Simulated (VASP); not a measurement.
# Co2CuS4 (Carrollite): magnetic orders

Wanted: the lowest of several collinear orders of Co2CuS4 (Carrollite). The start is a cell from a database of measured crystal structures.

Program: VASP 6.6.1. Level of theory: PBE, DFT+U (Co d 3.5 eV, Cu d 6 eV), spin-polarised, from parallel moments; plane waves and PAW (Co, Cu, S), in the first sound run; inputs show where later runs differ. Results are calculated unless marked as measured.

## 1. The starting structure

Symmetry: Fd-3m, No. 227, cubic system. Conventional cell: a = 9.464 Å, b = 9.464 Å, c = 9.464 Å, α = 90.00°, β = 90.00°, γ = 90.00°. Nearest to Co lie 6 S at 2.30 Å. Cu has 4 S at 2.16 Å nearest. Nearest to S lie 1 Cu at 2.16 Å and 3 Co at 2.30 Å. Farther neighbours and most contacts between anions are not listed.

## 2. Magnetic order, start order ferro

Each run starts from other signs of the moments at the same geometry and cutoff; gentle mixing helps it keep them. Any wave vector in a name is a fraction of the reciprocal vectors of the first cell as typed.

Contents of INCAR:

```
SYSTEM = Co2CuS4
PREC = Normal
ENCUT = 360
EDIFF = 1E-06
NELM = 150
ISMEAR = -1
SIGMA = 0.1
LREAL = .FALSE.
ALGO = Normal
GGA = PE
NBANDS = 75
ISPIN = 2
MAGMOM = 3 3 3 3 1 1 0 0 0 0 0 0 0 0
LDAU = .TRUE.
LDAUTYPE = 2
LDAUL = 2 2 -1
LDAUU = 3.5 6 0
LDAUJ = 0 0 0
LDAUPRINT = 1
LASPH = .TRUE.
LMAXMIX = 4
LORBIT = 11
LWAVE = .FALSE.
LCHARG = .TRUE.
KPAR = 4
AMIX = 0.2
BMIX = 1E-04
AMIX_MAG = 0.8
BMIX_MAG = 1E-04
```

Contents of POSCAR:

```
Co2CuS4
1.0
    0.0000000000      4.7320000000      4.7320000000
    4.7320000000      0.0000000000      4.7320000000
    4.7320000000      4.7320000000      0.0000000000
Co Cu S
4 2 8
Direct
    0.1250000000      0.1250000000      0.1250000000
    0.6250000000      0.1250000000      0.1250000000
    0.1250000000      0.1250000000      0.6250000000
    0.1250000000      0.6250000000      0.1250000000
    0.7500000000      0.7500000000      0.7500000000
    0.5000000000      0.5000000000      0.5000000000
    0.8820000000      0.8820000000      0.8820000000
    0.8960000000      0.3680000000      0.3680000000
    0.8820000000      0.8820000000      0.3540000000
    0.3680000000      0.8960000000      0.3680000000
    0.3540000000      0.8820000000      0.8820000000
    0.3680000000      0.3680000000      0.3680000000
    0.8820000000      0.3540000000      0.8820000000
    0.3680000000      0.3680000000      0.8960000000
```

Contents of KPOINTS:

```
Automatic mesh
0
Gamma
4 4 4
0 0 0
```

PAW data sets: Co, Cu and S (PBE family, release 64).

Started as:

```bash
> mpirun -np 4 vasp_std
```

Log:

```text
[banner, memory and clock lines left out]
running    4 mpi-ranks, on    1 nodes
 distrk:  each k-point on    1 cores,    4 groups
 distr:  one band on    1 cores,    1 groups

 POSCAR found type information on POSCAR CoCuS
 POSCAR found :  3 types and      14 ions
 LDA part: xc-table for (Slater+PW92), standard interpolation
 POSCAR, INCAR and KPOINTS ok, starting setup
 FFT: planning ... GRIDC
 FFT: planning ... GRID_SOFT
 FFT: planning ... GRID
 WAVECAR not read
 entering main loop
       N       E                     dE             d eps       ncg     rms          rms(c)
DAV:   1     0.901515551152E+03    0.90152E+03   -0.34988E+04  2400   0.125E+03
DAV:   2     0.857251247097E+02   -0.81579E+03   -0.76686E+03  2427   0.340E+02
DAV:   3    -0.543510201178E+02   -0.14008E+03   -0.12572E+03  2629   0.151E+02
DAV:   4    -0.664701160038E+02   -0.12119E+02   -0.11890E+02  3048   0.476E+01
DAV:   5    -0.671377107267E+02   -0.66759E+00   -0.66627E+00  3656   0.122E+01    0.487E+01
DAV:   6    -0.644150383594E+02    0.27227E+01   -0.82821E+01  3490   0.119E+02    0.582E+01
DAV:   7    -0.549924378749E+02    0.94226E+01   -0.26356E+01  3511   0.115E+02    0.215E+01
DAV:   8    -0.559598269664E+02   -0.96739E+00   -0.53523E+00  3736   0.362E+01    0.173E+01
DAV:   9    -0.569154450397E+02   -0.95562E+00   -0.30766E+00  3761   0.228E+01    0.900E+00
DAV:  10    -0.577966831042E+02   -0.88124E+00   -0.20675E+00  3872   0.250E+01    0.614E+00
DAV:  11    -0.582012811694E+02   -0.40460E+00   -0.50101E-01  3765   0.109E+01    0.491E+00
DAV:  12    -0.586094333257E+02   -0.40815E+00   -0.29744E-01  4112   0.435E+00    0.412E+00
DAV:  13    -0.591734674242E+02   -0.56403E+00   -0.41998E-01  4316   0.947E+00    0.157E+00
DAV:  14    -0.593093985584E+02   -0.13593E+00   -0.35271E-01  4039   0.505E+00    0.123E+00
DAV:  15    -0.593382710094E+02   -0.28872E-01   -0.89032E-02  3706   0.366E+00    0.903E-01
DAV:  16    -0.593586736264E+02   -0.20403E-01   -0.20343E-02  4282   0.167E+00    0.439E-01
DAV:  17    -0.593668851782E+02   -0.82116E-02   -0.20960E-02  4138   0.137E+00    0.341E-01
DAV:  18    -0.593685942088E+02   -0.17090E-02   -0.91128E-03  3465   0.810E-01    0.172E-01
DAV:  19    -0.593690257598E+02   -0.43155E-03   -0.17341E-03  3041   0.417E-01    0.121E-01
DAV:  20    -0.593690549320E+02   -0.29172E-04   -0.32827E-04  3869   0.139E-01    0.937E-02
DAV:  21    -0.593691784750E+02   -0.12354E-03   -0.15199E-04  3564   0.145E-01    0.591E-02
DAV:  22    -0.593691998457E+02   -0.21371E-04   -0.68472E-05  3032   0.479E-02    0.236E-02
DAV:  23    -0.593692042414E+02   -0.43957E-05   -0.93795E-06  3034   0.416E-02    0.116E-02
DAV:  24    -0.593692084533E+02   -0.42119E-05   -0.82679E-06  2997   0.327E-02    0.853E-03
DAV:  25    -0.593692100448E+02   -0.15915E-05   -0.16381E-06  1571   0.164E-02    0.458E-03
DAV:  26    -0.593692109817E+02   -0.93693E-06   -0.30142E-06  2150   0.104E-02
   1 F= -.59369211E+02 E0= -.59277597E+02  d E =-.183228E+00  mag=     0.0002
```

Run time: 71 s. Hardware: 4 MPI ranks of Intel Xeon Platinum 8259CL at 2.50GHz (Skylake/Cascade Lake), shared host; peak memory 1.1 GiB.

The logs omit lines about the potential files and the build; timing stands in the text.

OUTCAR, selected parts (step 2):

```text
ion  position               nearest neighbor table
   1  0.125  0.125  0.125-   8 2.30   9 2.30  10 2.30  11 2.30  13 2.30  14 2.30
   2  0.625  0.125  0.125-   9 2.30  10 2.30  13 2.30  14 2.30   7 2.30  12 2.30
   3  0.125  0.125  0.625-   8 2.30  10 2.30  11 2.30  13 2.30  12 2.30   7 2.30
   4  0.125  0.625  0.125-   8 2.30   9 2.30  11 2.30  14 2.30  12 2.30   7 2.30
   5  0.750  0.750  0.750-   7 2.16   9 2.16  11 2.16  13 2.16
   6  0.500  0.500  0.500-  12 2.16  10 2.16   8 2.16  14 2.16
   7  0.882  0.882  0.882-   5 2.16   3 2.30   4 2.30   2 2.30
   8  0.896  0.368  0.368-   6 2.16   4 2.30   3 2.30   1 2.30
   9  0.882  0.882  0.354-   5 2.16   4 2.30   2 2.30   1 2.30
  10  0.368  0.896  0.368-   6 2.16   3 2.30   2 2.30   1 2.30
  11  0.354  0.882  0.882-   5 2.16   4 2.30   3 2.30   1 2.30
  12  0.368  0.368  0.368-   6 2.16   3 2.30   4 2.30   2 2.30
  13  0.882  0.354  0.882-   5 2.16   3 2.30   2 2.30   1 2.30
  14  0.368  0.368  0.896-   6 2.16   4 2.30   2 2.30   1 2.30

  LATTYP: Found a face centered cubic cell.
 ALAT       =     9.4640000000

 Subroutine GETGRP returns: Found 48 space group operations
 (whereof 24 operations were pure point group operations)

The static configuration has the point symmetry T_d .
 The point group associated with its full space group is O_h .

 Found      8 irreducible k-points:

   k-points           NKPTS =      8   k-points in BZ     NKDIM =      8   number of bands    NBANDS=     75

   dimension x,y,z NGX =    32 NGY =   32 NGZ =   32
   dimension x,y,z NGXF=    64 NGYF=   64 NGZF=   64

   ENCUT  =  360.0 eV  26.46 Ry    5.14 a.u.  10.35 10.35 10.35*2*pi/ulx,y,z

   NELECT =     106.0000    total number of electrons

 k-points in reciprocal lattice and weights: Automatic mesh
   0.00000000  0.00000000  0.00000000       0.016
   0.25000000  0.00000000  0.00000000       0.125
   0.50000000  0.00000000  0.00000000       0.062
   0.25000000  0.25000000  0.00000000       0.094
   0.50000000  0.25000000  0.00000000       0.375
  -0.25000000  0.25000000  0.00000000       0.188
   0.50000000  0.50000000  0.00000000       0.047
  -0.25000000  0.50000000  0.25000000       0.094

atom =   1  type =  1  l = 2

 onsite density matrix

spin component  1

  0.9228 -0.0002 -0.0140 -0.0002 -0.0000
 -0.0002  0.9228  0.0070 -0.0002 -0.0121
 -0.0140  0.0070  0.4733  0.0070  0.0000
 -0.0002 -0.0002  0.0070  0.9228  0.0121
 -0.0000 -0.0121  0.0000  0.0121  0.4733

spin component  2

  0.9228 -0.0003 -0.0139 -0.0003 -0.0000
 -0.0003  0.9228  0.0070 -0.0003 -0.0120
 -0.0139  0.0070  0.4730  0.0070  0.0000
 -0.0003 -0.0003  0.0070  0.9228  0.0120
 -0.0000 -0.0120  0.0000  0.0120  0.4730

 occupancies and eigenvectors

  o =  0.4723  v =  0.0000  0.0000  0.0000  0.0000  0.0000 -0.0308  0.0163 -0.9987  0.0145  0.0340      0.0000  0.0000  0.0000  0.0000  0.0000  0.0000  0.0000  0.0000  0.0000  0.0000
  o =  0.4723  v =  0.0000  0.0000  0.0000  0.0000  0.0000 -0.0011 -0.0262 -0.0340  0.0272 -0.9987      0.0000  0.0000  0.0000  0.0000  0.0000  0.0000  0.0000  0.0000  0.0000  0.0000
  o =  0.4726  v = -0.0310  0.0175 -0.9965  0.0135  0.0744  0.0000  0.0000  0.0000  0.0000  0.0000      0.0000  0.0000  0.0000  0.0000  0.0000  0.0000  0.0000  0.0000  0.0000  0.0000
  o =  0.4726  v =  0.0023  0.0257  0.0744 -0.0280  0.9965  0.0000  0.0000  0.0000  0.0000  0.0000      0.0000  0.0000  0.0000  0.0000  0.0000  0.0000  0.0000  0.0000  0.0000  0.0000
  o =  0.9223  v =  0.0000  0.0000  0.0000  0.0000  0.0000  0.5774  0.5774 -0.0000  0.5774  0.0000      0.0000  0.0000  0.0000  0.0000  0.0000  0.0000  0.0000  0.0000  0.0000  0.0000
  o =  0.9223  v =  0.5774  0.5774 -0.0000  0.5774  0.0000  0.0000  0.0000  0.0000  0.0000  0.0000      0.0000  0.0000  0.0000  0.0000  0.0000  0.0000  0.0000  0.0000  0.0000  0.0000
  o =  0.9237  v = -0.7186  0.0247  0.0335  0.6939  0.0180  0.0000  0.0000  0.0000  0.0000  0.0000      0.0000  0.0000  0.0000  0.0000  0.0000  0.0000  0.0000  0.0000  0.0000  0.0000
  o =  0.9237  v = -0.3864  0.8155  0.0180 -0.4291 -0.0335  0.0000  0.0000  0.0000  0.0000  0.0000      0.0000  0.0000  0.0000  0.0000  0.0000  0.0000  0.0000  0.0000  0.0000  0.0000
  o =  0.9237  v =  0.0000  0.0000  0.0000  0.0000  0.0000 -0.7955  0.2407  0.0368  0.5548  0.0084      0.0000  0.0000  0.0000  0.0000  0.0000  0.0000  0.0000  0.0000  0.0000  0.0000
  o =  0.9237  v =  0.0000  0.0000  0.0000  0.0000  0.0000 -0.1814  0.7796  0.0084 -0.5982 -0.0368      0.0000  0.0000  0.0000  0.0000  0.0000  0.0000  0.0000  0.0000  0.0000  0.0000

atom =   2  type =  1  l = 2

 onsite density matrix

spin component  1

  0.9228  0.0002  0.0140 -0.0002  0.0000
  0.0002  0.9228  0.0070  0.0002 -0.0121
  0.0140  0.0070  0.4733 -0.0070 -0.0000
 -0.0002  0.0002 -0.0070  0.9228 -0.0121
  0.0000 -0.0121 -0.0000 -0.0121  0.4733

spin component  2

  0.9228  0.0003  0.0139 -0.0003  0.0000
  0.0003  0.9228  0.0070  0.0003 -0.0120
  0.0139  0.0070  0.4730 -0.0070 -0.0000
 -0.0003  0.0003 -0.0070  0.9228 -0.0120
  0.0000 -0.0120 -0.0000 -0.0120  0.4730

 occupancies and eigenvectors

  o =  0.4723  v =  0.0000  0.0000  0.0000  0.0000  0.0000 -0.0004  0.0265  0.0116  0.0269  0.9992      0.0000  0.0000  0.0000  0.0000  0.0000  0.0000  0.0000  0.0000  0.0000  0.0000
  o =  0.4723  v =  0.0000  0.0000  0.0000  0.0000  0.0000 -0.0308 -0.0157  0.9992  0.0151 -0.0116      0.0000  0.0000  0.0000  0.0000  0.0000  0.0000  0.0000  0.0000  0.0000  0.0000
  o =  0.4726  v = -0.0006  0.0266  0.0194  0.0272  0.9991  0.0000  0.0000  0.0000  0.0000  0.0000      0.0000  0.0000  0.0000  0.0000  0.0000  0.0000  0.0000  0.0000  0.0000  0.0000
  o =  0.4726  v = -0.0310 -0.0160  0.9991  0.0150 -0.0194  0.0000  0.0000  0.0000  0.0000  0.0000      0.0000  0.0000  0.0000  0.0000  0.0000  0.0000  0.0000  0.0000  0.0000  0.0000
  o =  0.9223  v =  0.0000  0.0000  0.0000  0.0000  0.0000  0.5774 -0.5774 -0.0000  0.5774  0.0000      0.0000  0.0000  0.0000  0.0000  0.0000  0.0000  0.0000  0.0000  0.0000  0.0000
  o =  0.9223  v =  0.5774 -0.5774 -0.0000  0.5774  0.0000  0.0000  0.0000  0.0000  0.0000  0.0000      0.0000  0.0000  0.0000  0.0000  0.0000  0.0000  0.0000  0.0000  0.0000  0.0000
  o =  0.9237  v =  0.2931 -0.5129  0.0137 -0.8060  0.0355  0.0000  0.0000  0.0000  0.0000  0.0000      0.0000  0.0000  0.0000  0.0000  0.0000  0.0000  0.0000  0.0000  0.0000  0.0000
  o =  0.9237  v = -0.7615 -0.6345 -0.0355  0.1269  0.0137  0.0000  0.0000  0.0000  0.0000  0.0000      0.0000  0.0000  0.0000  0.0000  0.0000  0.0000  0.0000  0.0000  0.0000  0.0000
[...]
o =  0.9362  v =  0.0000  0.0000  0.0000  0.0000  0.0000  1.0000  0.0000  0.0000  0.0000  0.0000      0.0000  0.0000  0.0000  0.0000  0.0000  0.0000  0.0000  0.0000  0.0000  0.0000
  o =  0.9362  v =  0.0000  0.0000  0.0000  0.0000  0.0000  0.0000  0.7206  0.0000  0.6934  0.0000      0.0000  0.0000  0.0000  0.0000  0.0000  0.0000  0.0000  0.0000  0.0000  0.0000
  o =  0.9460  v =  0.0000  0.0000  0.0272  0.0000  0.9996  0.0000  0.0000  0.0000  0.0000  0.0000      0.0000  0.0000  0.0000  0.0000  0.0000  0.0000  0.0000  0.0000  0.0000  0.0000
  o =  0.9460  v =  0.0000 -0.0000 -0.9996 -0.0000  0.0272  0.0000  0.0000  0.0000  0.0000  0.0000      0.0000  0.0000  0.0000  0.0000  0.0000  0.0000  0.0000  0.0000  0.0000  0.0000
  o =  0.9460  v =  0.0000  0.0000  0.0000  0.0000  0.0000  0.0000 -0.0000 -0.1796  0.0000  0.9837      0.0000  0.0000  0.0000  0.0000  0.0000  0.0000  0.0000  0.0000  0.0000  0.0000
  o =  0.9460  v =  0.0000  0.0000  0.0000  0.0000  0.0000  0.0000  0.0000 -0.9837 -0.0000 -0.1796      0.0000  0.0000  0.0000  0.0000  0.0000  0.0000  0.0000  0.0000  0.0000  0.0000

 average (electrostatic) potential at core
       1 -81.4519       2 -81.4520       3 -81.4520       4 -81.4520       5 -63.4107
       6 -63.4107       7 -85.2289       8 -85.2289       9 -85.2289      10 -85.2289
      11 -85.2289      12 -85.2289      13 -85.2289      14 -85.2289

 E-fermi :   6.3748

 spin component 1
 k-point     1 :       0.0000    0.0000    0.0000
  band No.  band energies     occupation
    ...
     47       4.8600      1.00000
     48       4.8600      1.00000
     49       5.0267      1.00000
     50       5.0267      1.00000
     51       5.0267      1.00000
     52       6.9513      0.00313
     53       6.9513      0.00313
     54       6.9513      0.00313
     55       8.7245      0.00000
     56       8.7245      0.00000
    ...

 k-point     2 :       0.2500    0.0000    0.0000
  band No.  band energies     occupation
    ...
     48       4.9883      1.00000
     49       5.0965      1.00000
     50       5.2187      0.99999
     51       5.2187      0.99999
     52       6.1909      0.86289
     53       6.7768      0.01765
     54       6.7768      0.01765
     55       8.2905      0.00000
     56       8.2906      0.00000
     57       8.2979      0.00000
    ...

 k-point     3 :       0.5000    0.0000    0.0000
  band No.  band energies     occupation
    ...
     50       5.5792      0.99965
     51       5.8163      0.99626
     52       5.8163      0.99626
     53       6.2419      0.79069
     54       6.2419      0.79067
     55       7.8539      0.00000
     56       8.0168      0.00000
     57       8.0168      0.00000
     58       8.1385      0.00000
     59       8.2449      0.00000
    ...

 k-point     4 :       0.2500    0.2500    0.0000
  band No.  band energies     occupation
    ...
     48       5.0800      1.00000
     49       5.2608      0.99999
     50       5.2608      0.99999
     51       5.4003      0.99994
     52       5.9664      0.98345
     53       6.7155      0.03209
     54       6.7155      0.03209
     55       7.9987      0.00000
     56       7.9987      0.00000
     57       8.0056      0.00000
    ...

 k-point     5 :       0.5000    0.2500    0.0000
  band No.  band energies     occupation
    ...
     50       5.4987      0.99984
     51       5.6751      0.99909
     52       5.7142      0.99865
     53       6.2481      0.78028
     54       6.3560      0.54701
     55       7.5962      0.00000
     56       7.6635      0.00000
     57       7.8266      0.00000
     58       8.2178      0.00000
     59       8.2659      0.00000
    ...

 k-point     6 :      -0.2500    0.2500    0.0000
  band No.  band energies     occupation
    ...
     49       5.3864      0.99995
     50       5.3872      0.99995
     51       5.5896      0.99961
     52       5.6349      0.99939
     53       6.2886      0.70322
     54       6.5286      0.17691
     55       7.9298      0.00000
     56       8.0186      0.00000
     57       8.0299      0.00000
     58       8.0537      0.00000
    ...

  Total       -1.1951020     -1.1951020     -1.1951020      0.0000000      0.0000000      0.0000000
  in kB       -9.0354828     -9.0354828     -9.0354828      0.0000000      0.0000000      0.0000000
  external PRESSURE =      -9.0354828 kB  Pullay stress =       0.0000000 kB

  energy-cutoff  :      360.00
  volume of cell :      211.92
      direct lattice vectors                 reciprocal lattice vectors
     0.000000000  4.732000000  4.732000000    -0.105663567  0.105663567  0.105663567
     4.732000000  0.000000000  4.732000000     0.105663567 -0.105663567  0.105663567
     4.732000000  4.732000000  0.000000000     0.105663567  0.105663567 -0.105663567

 POSITION                                       TOTAL-FORCE (eV/Angst)
 -----------------------------------------------------------------------------------
      1.18300      1.18300      1.18300        -0.000000     -0.000000     -0.000000
      1.18300      3.54900      3.54900        -0.000000     -0.000000     -0.000000
      3.54900      3.54900      1.18300        -0.000000     -0.000000     -0.000000
      3.54900      1.18300      3.54900        -0.000000     -0.000000     -0.000000
      7.09800      7.09800      7.09800        -0.000000     -0.000000     -0.000000
      4.73200      4.73200      4.73200        -0.000000     -0.000000     -0.000000
      8.34725      8.34725      8.34725         0.940000      0.940000      0.940000
      3.48275      5.98125      5.98125        -0.940000      0.940000      0.940000
      5.84875      5.84875      8.34725        -0.940000     -0.940000      0.940000
      5.98125      3.48275      5.98125         0.940000     -0.940000      0.940000
      8.34725      5.84875      5.84875         0.940000     -0.940000     -0.940000
      3.48275      3.48275      3.48275        -0.940000     -0.940000     -0.940000
      5.84875      8.34725      5.84875        -0.940000      0.940000     -0.940000
      5.98125      5.98125      3.48275         0.940000      0.940000     -0.940000
 -----------------------------------------------------------------------------------
    total drift:                                0.000000      0.000000      0.000000

  FREE ENERGIE OF THE ION-ELECTRON SYSTEM (eV)
  ---------------------------------------------------
  free  energy   TOTEN  =       -59.3692109817 eV

  energy  without entropy=      -59.1859829151  energy(sigma->0) =      -59.27759695

 total charge
# of ion       s       p       d       tot
------------------------------------------
    1        0.409   0.527   7.398   8.334
    2        0.409   0.527   7.398   8.334
    3        0.409   0.527   7.398   8.334
    4        0.409   0.527   7.398   8.334
    5        0.443   0.514   9.376  10.333
    6        0.443   0.514   9.376  10.333
    7        1.341   2.337   0.000   3.677
    8        1.341   2.337   0.000   3.677
    9        1.341   2.337   0.000   3.677
   10        1.341   2.337   0.000   3.677
   11        1.341   2.337   0.000   3.677
   12        1.341   2.337   0.000   3.677
   13        1.341   2.337   0.000   3.677
   14        1.341   2.337   0.000   3.677
--------------------------------------------------
tot         13.249  21.829  48.344  83.423

 magnetization (x)
# of ion       s       p       d       tot
------------------------------------------
    1        0.000   0.000   0.000   0.000
    2        0.000   0.000   0.000   0.000
    3        0.000   0.000   0.000   0.000
    4        0.000   0.000   0.000   0.000
    5       -0.000  -0.000  -0.000  -0.000
    6       -0.000  -0.000  -0.000  -0.000
    7       -0.000  -0.000   0.000  -0.000
    8       -0.000  -0.000   0.000  -0.000
    9       -0.000  -0.000   0.000  -0.000
   10       -0.000  -0.000   0.000  -0.000
   11       -0.000  -0.000   0.000  -0.000
   12       -0.000  -0.000   0.000  -0.000
   13       -0.000  -0.000   0.000  -0.000
   14       -0.000  -0.000   0.000  -0.000
--------------------------------------------------
tot         -0.000  -0.001   0.002   0.000

[... 6 further parts left out ...]
```

The k-mesh is coarse for a metal.

This step gave:

```
electronic cycles       : 26
electrons               : 106
free energy (TOTEN)     : -59.3692 eV
energy at zero smearing : -59.2776 eV
Fermi energy            : 6.375 eV
metallic                : yes
```

The spin moment in the PAW sphere vanishes on all atoms.

Force by atom:

```
atom  x (eV/Å)  y (eV/Å)  z (eV/Å)  size
 Co1      0.00      0.00      0.00  0.00
 Co2      0.00      0.00      0.00  0.00
 Co3      0.00      0.00      0.00  0.00
 Co4      0.00      0.00      0.00  0.00
 Cu5      0.00      0.00      0.00  0.00
 Cu6      0.00      0.00      0.00  0.00
  S7      0.94      0.94      0.94  1.63
  S8     -0.94      0.94      0.94  1.63
  S9     -0.94     -0.94      0.94  1.63
 S10      0.94     -0.94      0.94  1.63
 S11      0.94     -0.94     -0.94  1.63
 S12     -0.94     -0.94     -0.94  1.63
 S13     -0.94      0.94     -0.94  1.63
 S14      0.94      0.94     -0.94  1.63
```

[end of part 1 of 3]

[Lines on the potential files, build, host, timing and source positions are cut from VASP's logs without a mark.]

[Logs are printed without paths, hosts, clocks, repeated set-up lines and the standing remarks that a program may print on its own settings, such as how far it seeks lower states.]

[Hosts, paths, dates, database ids (printed as entryN), source tags and the programs' standing remarks are cut or masked in the printed files.]

[Runs that stopped without an error message from VASP are left out.]

[In band tables of VASP the shares of atoms and orbitals are scaled to a sum of 1 inside the atoms' spheres.]
